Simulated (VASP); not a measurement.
# Cd3F5 (a cell with a defect) in VASP: electric field gradients with HSE06

Aim: the electric field gradients of Cd3F5 (a cell with a defect) with HSE06.

Program: VASP 6.6.1. These are calculated values, not measurements. Logs are shortened: lines on timing, memory, paths and dates and some standing lists are left out, and cuts for length are marked.

## 1. The cell of the first run

The cell holds a defect, 24 atoms: a = 7.752 Å, b = 7.752 Å, c = 7.752 Å, α = 60.00°, β = 60.00°, γ = 60.00°.

## 2. Electric field gradients, HSE06, collinear spin

Input file POSCAR:

```
Cd3F5
1.0
    0.0000000000      5.4812345704      5.4812345704
    5.4812345704      0.0000000000      5.4812345704
    5.4812345704      5.4812345704      0.0000000000
Cd F
9 15
Direct
    0.0027783101      0.0011342973      0.0024628970
    0.3753815515      0.3737580273      0.3752015094
    0.0026627352      0.0010195088      0.4932052419
    0.0026600545      0.4917150240      0.0026880599
   -0.0401398843      0.5122663760      0.5137399609
    0.4933426181      0.0011452324      0.0025920551
    0.5138393579     -0.0417556993      0.5137400328
    0.5138985502      0.5122571565     -0.0402956193
    0.5138588128      0.5122366868      0.5137347987
    0.1253638560      0.1237423687      0.1252413245
    0.1564408235      0.1547698729      0.5943338813
    0.3758716564      0.3744510355      0.8745637324
    0.1564304736      0.5926620593      0.1562607561
    0.3759426113      0.8731423752      0.3758623488
    0.1563260926      0.5928782116      0.5940826609
    0.3760831790      0.8730789268      0.8746831848
    0.5941839712      0.1548443078      0.1562260491
    0.8748087241      0.3742267097      0.3759813005
    0.5943949650      0.1547262151      0.5941982798
    0.8747602736      0.3743696693      0.8746334007
    0.5945057731      0.5926380966      0.1562652917
    0.8746905493      0.8731916520      0.3756733270
    0.6253648988      0.6237452264      0.6252158364
    0.8753907933      0.8737447825      0.8752541380
```

Input file INCAR.step1:

```
PREC     = Accurate       # precision mode
ENCUT    = 520            # plane-wave cutoff, eV
ISMEAR   = -1             # smearing method
SIGMA    = 0.01           # smearing width, eV
LREAL    = Auto         
LASPH    = T              # aspherical terms in the spheres
NELM     = 150            # most SCF steps
ALGO     = Normal         # electronic algorithm
ISIF     = 2              # what is computed and relaxed
LWAVE    = T              # write WAVECAR
LCHARG   = F              # write CHGCAR
ISPIN    = 2              # spin polarisation
MAGMOM   = 0.02 0.09 0.02 0.02 0.01 0.02 0.01 0.01 0.01 0 0.02 0 0.02 0 0.02 0 0.02 0 0.02 0 0.02 0 0 0 # initial moments
LORBIT   = 11             # projections on sites
NUPDOWN  = 1.0            # fixed moment
GGA      = PE             # functional
EDIFF    = 1E-5           # SCF threshold, eV
NELECT   = 211.0        
NBANDS   = 128            # bands
LUSENCCL = F
```

Input file INCAR.step2:

```
PREC     = Accurate       # precision mode
ENCUT    = 520            # plane-wave cutoff, eV
EDIFF    = 1E-8           # SCF threshold, eV
ISMEAR   = -1             # smearing method
SIGMA    = 0.01           # smearing width, eV
LREAL    = Auto         
LASPH    = T              # aspherical terms in the spheres
NELM     = 150            # most SCF steps
ALGO     = Normal         # electronic algorithm
ISIF     = 2              # what is computed and relaxed
LWAVE    = F              # write WAVECAR
LCHARG   = F              # write CHGCAR
ISPIN    = 2              # spin polarisation
MAGMOM   = 0.02 0.09 0.02 0.02 0.01 0.02 0.01 0.01 0.01 0 0.02 0 0.02 0 0.02 0 0.02 0 0.02 0 0.02 0 0 0 # initial moments
LORBIT   = 11             # projections on sites
NUPDOWN  = 1.0            # fixed moment
GGA      = PE             # functional
LHFCALC  = T              # exact exchange
HFSCREEN = 0.2079         # screening, 1/A
PRECFOCK = Fast         
LEFG     = T            
ISTART   = 1            
NELECT   = 211.0        
NBANDS   = 128            # bands
LUSENCCL = F
```

Input file KPOINTS:

```
regular mesh
0
Gamma
  1 1 1
```

Potentials or basis: VASP PAW PBE potentials, release 64 (Cd, F).

Run with:

```sh
$ cat potpaw_PBE.64/Cd/POTCAR potpaw_PBE.64/F/POTCAR > POTCAR
$ cp INCAR.step1 INCAR
$ mpirun -np 1 vasp_std > vasp.out
$ cp INCAR.step2 INCAR
$ mpirun -np 1 vasp_std > vasp.out
```

OUTCAR:

```text
PREC = Accurate
   ENCUT = 520
   EDIFF = 1E-8
   ISMEAR = -1
   LREAL = Auto
   LASPH = T
   NELM = 150
   ISIF = 2
   ISPIN = 2
   LORBIT = 11
   NUPDOWN = 1.0
   GGA = PE
   LHFCALC = T
   HFSCREEN = 0.2079
   PRECFOCK = Fast
   ISTART = 1
   NELECT = 211.0

 ion  position               nearest neighbor table
   1  0.003  0.001  0.002-  10 2.33  22 2.36  20 2.36  16 2.36  24 2.42  11 2.59  13 2.60  17 2.60

   2  0.375  0.374  0.375-  17 2.40  13 2.40  11 2.40  15 2.40  21 2.40  19 2.40   9 2.63   8 2.63
                             7 2.63   5 2.63
   3  0.003  0.001  0.493-  10 2.33  18 2.36  14 2.36  22 2.36  24 2.42  15 2.59  19 2.59  11 2.60
[... 14 lines left out ...]
  11  0.156  0.155  0.594-   7 2.32   5 2.32   2 2.40   1 2.59   3 2.60
  12  0.376  0.374  0.875-   9 2.30   8 2.30   4 2.36   6 2.36
  13  0.156  0.593  0.156-   8 2.32   5 2.32   2 2.40   4 2.59   1 2.60
  14  0.376  0.873  0.376-   7 2.30   9 2.30   6 2.36   3 2.36
  15  0.156  0.593  0.594-   5 2.32   9 2.32   2 2.40   3 2.59   4 2.60
  16  0.376  0.873  0.875-   8 2.30   7 2.30   6 2.36   1 2.36
  17  0.594  0.155  0.156-   8 2.32   7 2.32   2 2.40   6 2.59   1 2.60
  18  0.875  0.374  0.376-   5 2.30   9 2.30   3 2.36   4 2.36
  19  0.594  0.155  0.594-   7 2.32   9 2.32   2 2.40   3 2.59   6 2.60
  20  0.875  0.374  0.875-   8 2.30   5 2.30   1 2.36   4 2.36
  21  0.595  0.593  0.156-   9 2.32   8 2.32   2 2.40   4 2.59   6 2.60
  22  0.875  0.873  0.376-   7 2.30   5 2.30   1 2.36   3 2.36
  23  0.625  0.624  0.625-   8 2.12   5 2.12   9 2.12   7 2.12
  24  0.875  0.874  0.875-   1 2.42   4 2.42   6 2.42   3 2.42

  LATTYP: Found a face centered cubic cell.
 ALAT       =    10.9624691408

  Lattice vectors:

 A1 = (   0.0000000000,   5.4812345704,   5.4812345704)
 A2 = (   5.4812345704,   0.0000000000,   5.4812345704)
 A3 = (   5.4812345704,   5.4812345704,   0.0000000000)

Analysis of symmetry for initial positions (statically):
=====================================================================
 Subroutine PRICEL returns:
 Original cell was already a primitive cell.

 Routine SETGRP: Setting up the symmetry group for a
 face centered cubic supercell.

 Subroutine GETGRP returns: Found  1 space group operations
 (whereof  1 operations were pure point group operations)
 out of a pool of 48 trial point group operations.

The static configuration has the point symmetry C_1 .

Analysis of symmetry for dynamics (positions and initial velocities):
=====================================================================
 Subroutine PRICEL returns:
 Original cell was already a primitive cell.

 Routine SETGRP: Setting up the symmetry group for a
 face centered cubic supercell.

 Subroutine GETGRP returns: Found  1 space group operations
 (whereof  1 operations were pure point group operations)
 out of a pool of 48 trial point group operations.

The dynamic configuration has the point symmetry C_1 .

Analysis of structural, dynamic, and magnetic symmetry:
=====================================================================
 Subroutine PRICEL returns:
 Original cell was already a primitive cell.

 Routine SETGRP: Setting up the symmetry group for a
 face centered cubic supercell.

 Subroutine GETGRP returns: Found  1 space group operations
 (whereof  1 operations were pure point group operations)
 out of a pool of 48 trial point group operations.

The overall configuration has the point symmetry C_1 .

 Subroutine INISYM returns: Found  1 space group operations
 (whereof  1 operations are pure point group operations),
 and found     1 'primitive' translations

----------------------------------------------------------------------------------------
[... 165 lines left out ...]
  free energy    TOTEN  =      -109.72913264 eV

  energy without entropy =     -109.72913264  energy(sigma->0) =     -109.72913264

 E-fermi :  -2.7167     XC(G=0):  -8.3922

 val. band max:        0.1799812339   @ k =   0.0000   0.0000   0.0000
 cond. band min:       1.0309960582   @ k =   0.0000   0.0000   0.0000
 fundamental gap:      0.8510148243
 Fermi energy:         0.4439687676

 spin component 1

 k-point     1 :       0.0000    0.0000    0.0000
  band No.  band energies     occupation
      1     -26.9229      1.00000
      2     -25.1388      1.00000
      3     -24.8786      1.00000
      4     -24.8785      1.00000
      5     -24.8513      1.00000
      6     -24.8512      1.00000
[... 109 lines left out ...]
    116       7.5799      0.00000
    117       7.5800      0.00000
 Fermi energy:        -2.7166943998

 spin component 2

 k-point     1 :       0.0000    0.0000    0.0000
  band No.  band energies     occupation
      1     -26.9155      1.00000
      2     -25.0916      1.00000
      3     -24.8230      1.00000
      4     -24.8229      1.00000
      5     -24.7882      1.00000
      6     -24.7881      1.00000
[... 109 lines left out ...]
    116       7.6764      0.00000
    117       7.6765      0.00000
 [bands above 117 left out]

------------------------ aborting loop because EDIFF is reached ----------------------------------------

  FORCE on cell =-STRESS in cart. coord.  units (eV):
  Direction    XX          YY          ZZ          XY          YZ          ZX
  --------------------------------------------------------------------------------------
  -------------------------------------------------------------------------------------
  Total       -5.9943753     -6.0046371     -5.9987187      0.0004568     -0.0026829      0.0165417
  in kB      -29.1601230    -29.2100422    -29.1812517      0.0022221     -0.0130511      0.0804682
  external PRESSURE =     -29.1838057 kB  Pullay stress =       0.0000000 kB

 VOLUME and BASIS-vectors are now :
 -----------------------------------------------------------------------------
  energy-cutoff  :      520.00
  volume of cell :      329.36
      direct lattice vectors                 reciprocal lattice vectors
     0.000000000  5.481234570  5.481234570    -0.091220325  0.091220325  0.091220325
     5.481234570  0.000000000  5.481234570     0.091220325 -0.091220325  0.091220325
     5.481234570  5.481234570  0.000000000     0.091220325  0.091220325 -0.091220325

 POSITION                                       TOTAL-FORCE (eV/Angst)
 -----------------------------------------------------------------------------------
      0.01972      0.02873      0.02145         0.042641      0.043105      0.042621
      4.10522      4.11412      4.10621        -0.000416      0.000687     -0.000819
      2.70896      2.71797      0.02018        -0.043136     -0.042581      0.043018
      2.70994      0.02931      2.70979        -0.043301      0.042602     -0.042869
      5.62378      8.07715      8.06907         0.053925     -0.054712     -0.053666
      0.02048      2.71833      2.71040         0.042812     -0.043013     -0.042710
[... 16 lines left out ...]
      6.84585      6.85473      6.84667         0.000579     -0.000369      0.000214
      9.58667      9.59570      9.58742         0.000450     -0.000631      0.000036
 -----------------------------------------------------------------------------------
    total drift:                                0.002635      0.000284     -0.001889

  FREE ENERGIE OF THE ION-ELECTRON SYSTEM (eV)
  ---------------------------------------------------
  free  energy   TOTEN  =      -109.7291326381 eV

  energy  without entropy=     -109.7291326381  energy(sigma->0) =     -109.72913264

 Electric field gradients (V/A^2)
---------------------------------------------------------------------
 ion       V_xx      V_yy      V_zz      V_xy      V_xz      V_yz
---------------------------------------------------------------------
   1       0.031     0.005    -0.037    -8.379    -8.251    -8.142
   2      -0.024    -0.008     0.031    -0.009     0.004    -0.001
   3      -0.038    -0.005     0.043    -8.080     8.262     8.371
   4       0.024     0.008    -0.032     8.361    -8.220     8.135
   5       0.074    -0.026    -0.048    11.645    11.676   -11.798
   6      -0.027     0.002     0.026     8.159     8.221    -8.313
[... 16 lines left out ...]
  23      -0.006     0.013    -0.007     0.019     0.018     0.021
  24      -0.003     0.008    -0.005     0.034     0.045     0.031
---------------------------------------------------------------------

 Electric field gradients after diagonalization (V/A^2)
 (convention: |V_zz| > |V_xx| > |V_yy|)
----------------------------------------------------------------------
 ion       V_xx      V_yy      V_zz     asymmetry (V_yy - V_xx)/ V_zz
----------------------------------------------------------------------
   1       8.414     8.100   -16.515       0.019
   2      -0.028    -0.004     0.032       0.767
   3       8.430     8.045   -16.475       0.023
   4       8.387     8.090   -16.478       0.018
   5      11.762    11.651   -23.413       0.005
   6       8.336     8.126   -16.462       0.013
[... 16 lines left out ...]
  23      -0.025    -0.016     0.041       0.227
  24      -0.049    -0.025     0.073       0.326
----------------------------------------------------------------------

           NMR quadrupolar parameters

 Cq : quadrupolar parameter    Cq=e*Q*V_zz/h
 eta: asymmetry parameters     (V_yy - V_xx)/ V_zz
 Q  : nuclear electric quadrupole moment in mb (millibarn)
----------------------------------------------------------------------
 ion       Cq(MHz)       eta       Q (mb)
----------------------------------------------------------------------
   1      -0.040       0.019       1.000
   2       0.000       0.767       1.000
   3      -0.040       0.023       1.000
   4      -0.040       0.018       1.000
   5      -0.057       0.005       1.000
   6      -0.040       0.013       1.000
[... 16 lines left out ...]
  23       0.000       0.227       1.000
  24       0.000       0.326       1.000
----------------------------------------------------------------------

 total charge

# of ion       s       p       d       tot
------------------------------------------
    1        0.185   0.131   9.687  10.003
    2        0.382   0.203   9.661  10.246
    3        0.185   0.131   9.687  10.003
    4        0.185   0.131   9.687  10.003
    5        0.249   0.218   9.710  10.176
    6        0.185   0.131   9.687  10.003
[... 16 lines left out ...]
   23        1.750   4.438   0.000   6.188
   24        1.746   4.331   0.000   6.077
--------------------------------------------------
tot         28.352  66.961  87.247 182.560

 magnetization (x)

# of ion       s       p       d       tot
------------------------------------------
    1        0.037   0.002  -0.000   0.038
    2        0.151   0.003  -0.002   0.153
    3        0.037   0.002  -0.000   0.038
    4        0.037   0.002  -0.000   0.038
    5        0.033   0.003   0.001   0.037
    6        0.037   0.002  -0.000   0.038
[... 16 lines left out ...]
   23        0.002  -0.002   0.000   0.000
   24        0.007  -0.006   0.000   0.001
--------------------------------------------------
tot          0.516   0.028   0.000   0.544
```

Run time: 5.7 min. Hardware: 1 × NVIDIA H100 80GB with 1 thread of Intel Xeon Platinum 8481C at 2.70GHz (Sapphire Rapids), shared host; peak memory 1.4 GiB.

What came out:

```yaml
Free_energy: -109.7291 eV
Largest_force: 0.113 eV/Å
Net_moment: 1.00 μB per cell
Site_moments: Cd +0.04, +0.15 (each value once); F +0.00, +0.01 (each value once) μB
Largest_electric_field_gradient_by_atom: Cd -16.5, +0.0, -23.4 (each value once); F +0.0, -61.7, -15.5, +0.1 (each value once) V/Å²
Valence_electrons_inside_the_program's_atomic_spheres: Cd 10.00, 10.25, 10.18 (each value once); F 6.11, 6.09, 6.19, 6.08 (each value once)
```

Forces in eV/Å, atoms in the order of the input:
```
Cd   0.043  0.043  0.043
Cd   0.000  0.001 -0.001
Cd  -0.043 -0.043  0.043
Cd  -0.043  0.043 -0.043
Cd   0.054 -0.055 -0.054
Cd   0.043 -0.043 -0.043
Cd  -0.055  0.055 -0.054
Cd  -0.054 -0.055  0.054
Cd   0.055  0.054  0.055
F    0.001  0.000  0.000
F    0.001 -0.001  0.110
F    0.000  0.001  0.025
F    0.000  0.113  0.000
F   -0.002  0.027 -0.001
F   -0.113 -0.001  0.000
F   -0.023 -0.001  0.000
F    0.109  0.000  0.001
F    0.025 -0.001  0.001
F    0.001 -0.111  0.001
F    0.000 -0.025  0.000
F    0.000 -0.001 -0.113
F    0.000  0.001 -0.025
F    0.001  0.000  0.000
F    0.000 -0.001  0.000
```

Electric field gradients, principal values (V/Å²):
| atom | least | middle | greatest (by size) |
| --- | --- | --- | --- |
| 1 Cd | 8.100 | 8.414 | -16.515 |
| 2 Cd | -0.004 | -0.028 | 0.032 |
| 3 Cd | 8.045 | 8.430 | -16.475 |
| 4 Cd | 8.090 | 8.387 | -16.478 |
| 5 Cd | 11.651 | 11.762 | -23.413 |
| 6 Cd | 8.126 | 8.336 | -16.462 |
| 7 Cd | 11.625 | 11.781 | -23.405 |
| 8 Cd | 11.597 | 11.834 | -23.431 |
| 9 Cd | 11.621 | 11.779 | -23.400 |
| 10 F | -0.006 | -0.028 | 0.033 |
| 11 F | 8.439 | 53.270 | -61.709 |
| 12 F | 4.869 | 10.633 | -15.503 |
| 13 F | 8.411 | 53.294 | -61.705 |
| 14 F | 4.861 | 10.621 | -15.482 |
| 15 F | 8.448 | 53.269 | -61.718 |
| 16 F | 4.878 | 10.640 | -15.518 |
| 17 F | 8.418 | 53.290 | -61.709 |
| 18 F | 4.866 | 10.626 | -15.491 |
| 19 F | 8.416 | 53.274 | -61.690 |
| 20 F | 4.878 | 10.645 | -15.523 |
| 21 F | 8.410 | 53.275 | -61.685 |
| 22 F | 4.880 | 10.633 | -15.514 |
| 23 F | -0.016 | -0.025 | 0.041 |
| 24 F | -0.025 | -0.049 | 0.073 |

Caveat: the k points lie up to 0.99 Å⁻¹ apart, too coarse for converged energies, forces and pressures; the cell carries a net charge on a neutralising background, which shifts energy and pressure; the cell is charged against a uniform background, so pressure and absolute levels hang on convention; without QUAD_EFG the Cq values of the log hold for a quadrupole moment of 1 mb, not for the nuclei; the PAW data sets were made with another functional, which shifts forces and pressure a little; the total moment is fixed, so each spin has its own Fermi level and the state may be an excited one.
